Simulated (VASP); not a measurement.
# TiVCN: relaxed cell and band gap, by functional

TiVCN, R3m (no. 160), 4 atoms in the cell.

| Functional | Volume (Å³/atom) | Change from the starting volume (fraction) | Gap, path and mesh (eV) | Moment (μB/cell) | Time (s) |
|---|---|---|---|---|---|
| LDA | 8.88 | -0.053 | 0.00 | 0.00 | 651 |
| LDA (PW92) | 8.87 | -0.054 | 0.00 | 0.00 | 573 |
| LDA (Hedin-Lundqvist) | 8.90 | -0.052 | 0.00 | 0.00 | 548 |
| LDA (Wigner) | 9.14 | -0.026 | 0.00 | 0.00 | 341 |
| PBEsol | 9.07 | -0.033 | 0.00 | 0.00 | 408 |

## Input of the first row

INCAR.step1:
```
PREC = Accurate
ENCUT = 600
EDIFF = 1E-7
ISMEAR = 0
SIGMA = 0.02
LREAL = False
LASPH = True
GGA_COMPAT = False
ALGO = Normal
NELM = 150
ISIF = 3
LWAVE = False
LCHARG = False
ISPIN = 2
MAGMOM = 2 1 0 0
LORBIT = 11
LMAXMIX = 4
GGA = CA
IBRION = 2
EDIFFG = -0.005
NSW = 60
KPAR = 4
```

INCAR.step2, as INCAR.step1 but for:
```
- NSW = 60
+ NSW = 40
```

INCAR.step3, as INCAR.step2 but for:
```
- ISIF = 3
- IBRION = 2
- EDIFFG = -0.005
- NSW = 40
+ ISIF = 2
+ NBANDS = 29
```

KPOINTS:
```
k-points
0
Gamma
  8 8 8
```

KPOINTS_OPT:
```
path GLB1,BZGX,QFP1Z,LP
8
line-mode
reciprocal
 0.0000000000  0.0000000000  0.0000000000  G
 0.5000000000  0.0000000000  0.0000000000  L

 0.5000000000  0.0000000000  0.0000000000  L
 0.5000000000  0.1871897269 -0.1871897269  B1

 0.8128102731  0.5000000000  0.1871897269  B
 0.5000000000  0.5000000000  0.5000000000  Z

 0.5000000000  0.5000000000  0.5000000000  Z
 0.0000000000  0.0000000000  0.0000000000  G

 0.0000000000  0.0000000000  0.0000000000  G
 0.3435948635  0.0000000000 -0.3435948635  X

 0.6564051365  0.3435948635  0.0000000000  Q
 0.5000000000  0.5000000000  0.0000000000  F

 0.5000000000  0.5000000000  0.0000000000  F
 0.6564051365  0.6564051365  0.1871897269  P1

 0.6564051365  0.6564051365  0.1871897269  P1
 0.5000000000  0.5000000000  0.5000000000  Z

 0.5000000000  0.0000000000  0.0000000000  L
 0.8128102731  0.3435948635  0.3435948635  P
```

POSCAR.step1:
```
TiVCN
1.0
    1.4877030959      0.8589257829      4.8954086366
   -1.4877030959      0.8589257829      4.8954086366
    0.0000000000     -1.7178515658      4.8954086366
V Ti N C
1 1 1 1
Direct
    0.2526680000      0.2526680000      0.2526680000
    0.7482590000      0.7482590000      0.7482590000
    0.5015170000      0.5015170000      0.5015170000
    0.9975560000      0.9975560000      0.9975560000
```

Commands (each step's output is kept before the next begins):
```
cat potpaw_LDA.64/V_sv/POTCAR potpaw_LDA.64/Ti_sv/POTCAR potpaw_LDA.64/N/POTCAR potpaw_LDA.64/C/POTCAR > POTCAR
cp INCAR.step1 INCAR
cp POSCAR.step1 POSCAR
mpirun -np 4 vasp_std > vasp.out
cp CONTCAR POSCAR
rm WAVECAR CHG
cp INCAR.step2 INCAR
mpirun -np 4 vasp_std > vasp.out
cp CONTCAR POSCAR
rm WAVECAR CHG
cp INCAR.step3 INCAR
mpirun -np 4 vasp_std > vasp.out
```

Changes of the last row against the first:
```
(all steps)
- GGA = CA
+ GGA = PS
- cat potpaw_LDA.64/V_sv/POTCAR potpaw_LDA.64/Ti_sv/POTCAR potpaw_LDA.64/N/POTCAR potpaw_LDA.64/C/POTCAR > POTCAR
+ cat potpaw_PBE.64/V_sv/POTCAR potpaw_PBE.64/Ti_sv/POTCAR potpaw_PBE.64/N/POTCAR potpaw_PBE.64/C/POTCAR > POTCAR
```

VASP 6.6.1 took 651 s on 4 cores (Intel Xeon 6975P-C (Granite Rapids)), a shared host.
